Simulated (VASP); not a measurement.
# GdBi (Fm-3m) in VASP: single point with r2SCAN

Aim: the single point of GdBi with r2SCAN.

All numbers are computed with VASP 6.6.1; they aren't measurements. Logs are shortened: lines on timing, memory, paths and dates and some standing lists are left out, and cuts for length are marked.

## Step 1: The cell of the first run

The structure is cubic, space group Fm-3m (No. 225). Conventional cell: a = 6.388 Å, b = 6.388 Å, c = 6.388 Å, α = 90.00°, β = 90.00°, γ = 90.00°. Gd (site symmetry m-3m) has 6 Bi at 3.19 Å within 4.2 Å. Bi (site symmetry m-3m) has 6 Gd at 3.19 Å within 4.2 Å.

## Step 2: Single point, r2SCAN, collinear spin, ferromagnetic start

POSCAR reads:

```
GdBi
1.0
    0.0000000000      3.1941000000      3.1941000000
    3.1941000000      0.0000000000      3.1941000000
    3.1941000000      3.1941000000      0.0000000000
Gd Bi
1 1
Direct
    0.0000000000      0.0000000000      0.0000000000
    0.5000000000      0.5000000000      0.5000000000
```

INCAR.step1 reads:

```
ALGO     = Normal         # electronic algorithm
EDIFF    = 1E-4           # SCF threshold, eV
ENCUT    = 520            # plane-wave cutoff, eV
GGA      = PE             # functional
ISMEAR   = -1             # smearing method
ISPIN    = 2              # spin polarisation
LASPH    = T              # aspherical terms in the spheres
LCHARG   = F              # write CHGCAR
LMAXMIX  = 6              # l up to which the mixer works
LREAL    = F              # projectors in reciprocal space
LWAVE    = T              # write WAVECAR
MAGMOM   = 4.9 0          # initial moments
NBANDS   = 28             # bands
NELM     = 150            # most SCF steps
PREC     = Accurate       # precision mode
SIGMA    = 0.1            # smearing width, eV
```

INCAR.step2 reads:

```
ALGO     = Normal         # electronic algorithm
EDIFF    = 1E-7           # SCF threshold, eV
ENCUT    = 520            # plane-wave cutoff, eV
ISIF     = 2              # what is computed and relaxed
ISMEAR   = -1             # smearing method
ISPIN    = 2              # spin polarisation
ISTART   = 1            
LASPH    = T              # aspherical terms in the spheres
LCHARG   = F              # write CHGCAR
LMAXMIX  = 6              # l up to which the mixer works
LMIXTAU  = T            
LORBIT   = 11             # projections on sites
LREAL    = F              # projectors in reciprocal space
LWAVE    = F              # write WAVECAR
MAGMOM   = 4.9 0          # initial moments
METAGGA  = R2SCAN         # meta-GGA
NBANDS   = 28             # bands
NELM     = 150            # most SCF steps
PREC     = Accurate       # precision mode
SIGMA    = 0.1            # smearing width, eV
```

KPOINTS reads:

```
k-points
0
Gamma
  7 7 7
```

Potentials or basis: VASP PAW PBE potentials, release 64 (Gd, Bi_d).

Command:

```bash
$ cat potpaw_PBE.64/Gd/POTCAR potpaw_PBE.64/Bi_d/POTCAR > POTCAR
$ cp INCAR.step1 INCAR
$ mpirun -np 1 vasp_std > vasp.out
$ cp INCAR.step2 INCAR
$ mpirun -np 1 vasp_std > vasp.out
```

OUTCAR:

```text
EDIFF = 1E-7
   ENCUT = 520
   ISIF = 2
   ISMEAR = -1
   ISPIN = 2
   ISTART = 1
   LASPH = T
   LORBIT = 11
   LREAL = F
   METAGGA = R2SCAN
   NELM = 150
   PREC = Accurate

 ion  position               nearest neighbor table
   1  0.000  0.000  0.000-   2 3.19   2 3.19   2 3.19   2 3.19   2 3.19   2 3.19
   2  0.500  0.500  0.500-   1 3.19   1 3.19   1 3.19   1 3.19   1 3.19   1 3.19

  LATTYP: Found a face centered cubic cell.
 ALAT       =     6.3882000000

  Lattice vectors:

 A1 = (   0.0000000000,   3.1941000000,   3.1941000000)
 A2 = (   3.1941000000,   0.0000000000,   3.1941000000)
 A3 = (   3.1941000000,   3.1941000000,   0.0000000000)

Analysis of symmetry for initial positions (statically):
=====================================================================
 Subroutine PRICEL returns:
 Original cell was already a primitive cell.

 Routine SETGRP: Setting up the symmetry group for a
 face centered cubic supercell.

 Subroutine GETGRP returns: Found 48 space group operations
 (whereof 48 operations were pure point group operations)
 out of a pool of 48 trial point group operations.

The static configuration has the point symmetry O_h .

Analysis of symmetry for dynamics (positions and initial velocities):
=====================================================================
 Subroutine PRICEL returns:
 Original cell was already a primitive cell.

 Routine SETGRP: Setting up the symmetry group for a
 face centered cubic supercell.

 Subroutine GETGRP returns: Found 48 space group operations
 (whereof 48 operations were pure point group operations)
 out of a pool of 48 trial point group operations.

The dynamic configuration has the point symmetry O_h .

Analysis of structural, dynamic, and magnetic symmetry:
=====================================================================
 Subroutine PRICEL returns:
 Original cell was already a primitive cell.

 Routine SETGRP: Setting up the symmetry group for a
 face centered cubic supercell.

 Subroutine GETGRP returns: Found 48 space group operations
 (whereof 48 operations were pure point group operations)
 out of a pool of 48 trial point group operations.

The overall configuration has the point symmetry O_h .

 Subroutine INISYM returns: Found 48 space group operations
 (whereof 48 operations are pure point group operations),
 and found     1 'primitive' translations

----------------------------------------------------------------------------------------

                                     Primitive cell

  volume of cell :      65.1742

  direct lattice vectors                    reciprocal lattice vectors
     0.000000000  3.194100000  3.194100000    -0.156538618  0.156538618  0.156538618
     3.194100000  0.000000000  3.194100000     0.156538618 -0.156538618  0.156538618
     3.194100000  3.194100000  0.000000000     0.156538618  0.156538618 -0.156538618

  length of vectors
     4.517139540  4.517139540  4.517139540     0.271132840  0.271132840  0.271132840

  position of ions in fractional coordinates (direct lattice)
     0.000000000  0.000000000  0.000000000
     0.500000000  0.500000000  0.500000000

  ion indices of the primitive-cell ions
   primitive index   ion index
                 1           1
                 2           2

----------------------------------------------------------------------------------------

 KPOINTS: k-points

Automatic generation of k-mesh.
 Grid dimensions read from file:
 generate k-points for:    7    7    7

 Generating k-lattice:

  Cartesian coordinates                     Fractional coordinates (reciprocal lattice)
    -0.022362660  0.022362660  0.022362660     0.142857143  0.000000000  0.000000000
     0.022362660 -0.022362660  0.022362660     0.000000000  0.142857143  0.000000000
     0.022362660  0.022362660 -0.022362660     0.000000000  0.000000000  0.142857143

  Length of vectors
     0.038733263  0.038733263  0.038733263

  Shift w.r.t. Gamma in fractional coordinates (k-lattice)
     0.000000000  0.000000000  0.000000000

 Subroutine IBZKPT returns following result:
 ===========================================

 Found     20 irreducible k-points:

 Following reciprocal coordinates:
            Coordinates               Weight
  0.000000  0.000000  0.000000      1.000000
  0.142857  0.000000  0.000000      8.000000
  0.285714  0.000000  0.000000      8.000000
  0.428571  0.000000  0.000000      8.000000
  0.142857  0.142857  0.000000      6.000000
  0.285714  0.142857  0.000000     24.000000
[... 12 lines left out ...]
 -0.428571  0.428571  0.142857     24.000000
 -0.285714  0.428571  0.142857     24.000000
   k-points           NKPTS =     20   k-points in BZ     NKDIM =     20   number of bands    NBANDS=     28
   number of dos      NEDOS =    301   number of ions     NIONS =      2
   total plane-waves  NPLWV =  46656
   dimension x,y,z NGX =    36 NGY =   36 NGZ =   36
   dimension x,y,z NGXF=    72 NGYF=   72 NGZF=   72
   ions per type =               1   1
   NGX,Y,Z   is equivalent  to a cutoff of  13.25, 13.25, 13.25 a.u.
   NGXF,Y,Z  is equivalent  to a cutoff of  26.50, 26.50, 26.50 a.u.
 SYSTEM =  unknown system
   PREC   = accura    normal or accurate (medium, high low for compatibility)
   ISTART =      1    job   : 0-new  1-cont  2-samecut
   ICHARG =      0    charge: 1-file 2-atom 10-const
   ISPIN  =      2    spin polarized calculation?
   LNONCOLLINEAR =      F non collinear calculations
   LSORBIT =      F    spin-orbit coupling
   LASPH  =      T    aspherical Exc in radial PAW
   ENCUT  =  520.0 eV  38.22 Ry    6.18 a.u.   8.40  8.40  8.40*2*pi/ulx,y,z
   NELM   =    150;   NELMIN=  2; NELMDL=  0     # of ELM steps
   EDIFF  = 0.1E-06   stopping-criterion for ELM
   LREAL  =      F    real-space projection
   EDIFFG = 0.1E-05   stopping-criterion for IOM
   NSW    =      0    number of steps for IOM
   IBRION =     -1    ionic relax: 0-MD 1-quasi-New 2-CG
   NFREE  =      0    steps in history (QN), initial steepest desc. (CG)
   ISIF   =      2    stress and relaxation
   ISYM   =      2    0-nonsym 1-usesym 2-fastsym
   POTIM  = 0.5000    time-step for ionic-motion
   TEBEG  =    0.0;   TEEND  =   0.0 temperature during run
   PSTRESS=    0.0 pullay stress
   NELECT =      33.0000    total number of electrons
   NUPDOWN=      -1.0000    fix difference up-down
   EMIN   =  10.00;   EMAX   =-10.00  energy-range for DOS
   EFERMI =   0.00;   METHOD = LEGACY
   ISMEAR =    -1;   SIGMA  =   0.10  broadening in eV -4-tet -1-fermi 0-gaus
   EFERMI_NEDOS =   21; number of points for ismear=-14 and -15
   IALGO  =     38    algorithm
   IMIX   =      4    mixing-type and parameters
     AMIX     =   0.40;   BMIX     =  1.00
     AMIX_MAG =   1.60;   BMIX_MAG =  1.00
  volume/ion in A,a.u.               =      32.59       219.91
  Fermi-wavevector in a.u.,A,eV,Ry     =   1.304831  2.465773 23.165065  1.702584
  Thomas-Fermi vector in A             =   2.435741
   LORBIT       =     11    0 simple, 1 ext, 2 COOP (PROOUT), +10 PAW based schemes
   METAGGA = R2SCAN    functional components
   LHFCALC =     F    Hartree Fock is set to
   AEXX    =    0.0000 exact exchange contribution
   IVDW    =     0    specifies the selected vdW correction
   LEPSILON=     F    determine dielectric tensor
   LRPA    =     F    only Hartree local field effects (RPA)
 spin polarized calculation
  energy-cutoff  :      520.00
  volume of cell :       65.17
 maximum number of plane-waves:      1807
 NGX is ok and might be reduce to    36
   NGX = 17   NGY = 17   NGZ = 17

 number of electron      33.0000011 magnetization       7.0110390

 Free energy of the ion-electron system (eV)
  ---------------------------------------------------
  ext. energy  EPLUGINS =         0.00000000
  ---------------------------------------------------
  free energy    TOTEN  =      -101.76660027 eV

  energy without entropy =     -101.75930932  energy(sigma->0) =     -101.76295480

 E-fermi :   4.9056     XC(G=0): -10.5495

 val. band max:        4.8005174012   @ k =   0.1429   0.1429   0.0000
 cond. band min:       4.9510965808   @ k =   0.0000   0.0000   0.0000
 fundamental gap:      0.1505791796
 Fermi energy:         4.9056050976

 spin component 1

 k-point     1 :       0.0000    0.0000    0.0000
  band No.  band energies     occupation
      1     -42.6275      1.00000
      2     -19.2520      1.00000
      3     -19.2519      1.00000
      4     -19.2519      1.00000
      5     -17.5734      1.00000
      6     -17.5734      1.00000
[... 20 lines left out ...]
     27      11.6366      0.00000
     28      16.3836      0.00000
[... 559 lines left out ...]
 k-point    20 :      -0.2857    0.4286    0.1429
  band No.  band energies     occupation
      1     -42.6240      1.00000
      2     -19.3285      1.00000
      3     -19.3054      1.00000
      4     -19.3052      1.00000
      5     -17.5606      1.00000
      6     -17.5077      1.00000
[... 20 lines left out ...]
     27      13.4293      0.00000
     28      13.6988      0.00000
 Fermi energy:         4.9056050976

 spin component 2

 k-point     1 :       0.0000    0.0000    0.0000
  band No.  band energies     occupation
      1     -38.8544      1.00000
      2     -17.5878      1.00000
      3     -17.5878      1.00000
      4     -17.5299      1.00000
      5     -17.5299      1.00000
      6     -17.5299      1.00000
[... 20 lines left out ...]
     27      11.9264      0.00000
     28      17.1868      0.00000
[... 559 lines left out ...]
 k-point    20 :      -0.2857    0.4286    0.1429
  band No.  band energies     occupation
      1     -38.8487      1.00000
      2     -17.6862      1.00000
      3     -17.5997      1.00000
      4     -17.5302      1.00000
      5     -17.5273      1.00000
      6     -17.5129      1.00000
[... 20 lines left out ...]
     27      14.1718      0.00000
     28      14.2380      0.00000

------------------------ aborting loop because EDIFF is reached ----------------------------------------

  FORCE on cell =-STRESS in cart. coord.  units (eV):
  Direction    XX          YY          ZZ          XY          YZ          ZX
  --------------------------------------------------------------------------------------
  -------------------------------------------------------------------------------------
  Total       -0.1006629     -0.1006629     -0.1006629      0.0000000      0.0000000      0.0000000
  in kB       -2.4745960     -2.4745960     -2.4745960      0.0000000      0.0000000      0.0000000
  external PRESSURE =      -2.4745960 kB  Pullay stress =       0.0000000 kB

 VOLUME and BASIS-vectors are now :
 -----------------------------------------------------------------------------
  energy-cutoff  :      520.00
  volume of cell :       65.17
      direct lattice vectors                 reciprocal lattice vectors
     0.000000000  3.194100000  3.194100000    -0.156538618  0.156538618  0.156538618
     3.194100000  0.000000000  3.194100000     0.156538618 -0.156538618  0.156538618
     3.194100000  3.194100000  0.000000000     0.156538618  0.156538618 -0.156538618

 POSITION                                       TOTAL-FORCE (eV/Angst)
 -----------------------------------------------------------------------------------
      0.00000      0.00000      0.00000         0.000000     -0.000000      0.000000
      3.19410      3.19410      3.19410        -0.000000      0.000000     -0.000000
 -----------------------------------------------------------------------------------
    total drift:                                0.000000      0.000000      0.000000

  FREE ENERGIE OF THE ION-ELECTRON SYSTEM (eV)
  ---------------------------------------------------
  free  energy   TOTEN  =      -101.7666002742 eV

  energy  without entropy=     -101.7593093191  energy(sigma->0) =     -101.76295480

 total charge

# of ion       s       p       d       f       tot
--------------------------------------------------
    1        2.030   5.633   0.495   6.984  15.142
    2        1.387   1.813   9.862   0.000  13.062
--------------------------------------------------
tot          3.416   7.446  10.357   6.984  28.204

 magnetization (x)

# of ion       s       p       d       f       tot
--------------------------------------------------
    1       -0.011  -0.138   0.091   6.855   6.796
    2       -0.007  -0.079   0.004   0.000  -0.082
--------------------------------------------------
tot         -0.017  -0.218   0.095   6.855   6.714
```

Wall time 9.2 min (1 thread of Oxide Virtual Turin-like, shared host); peak memory 0.27 GiB.

What came out:

```
Free energy                                           : -101.7666 eV
Pressure                                              : -0.2 GPa
Band gap on the k mesh                                : zero (filled and empty bands overlap)
Net moment                                            : 7.01 μB per cell
Site moments                                          : Gd +6.80; Bi -0.08 μB
Valence electrons inside the program's atomic spheres : Gd 15.14; Bi 13.06
```

Caveat: the PAW data sets were made with another functional, which shifts forces and pressure a little; spin-orbit coupling is left out, which moves the levels of the heavy elements; semilocal functionals describe open f shells poorly, which spoils levels, moments and volumes.

The gap in the log of VASP goes by the Fermi energy; the results here count the filled bands.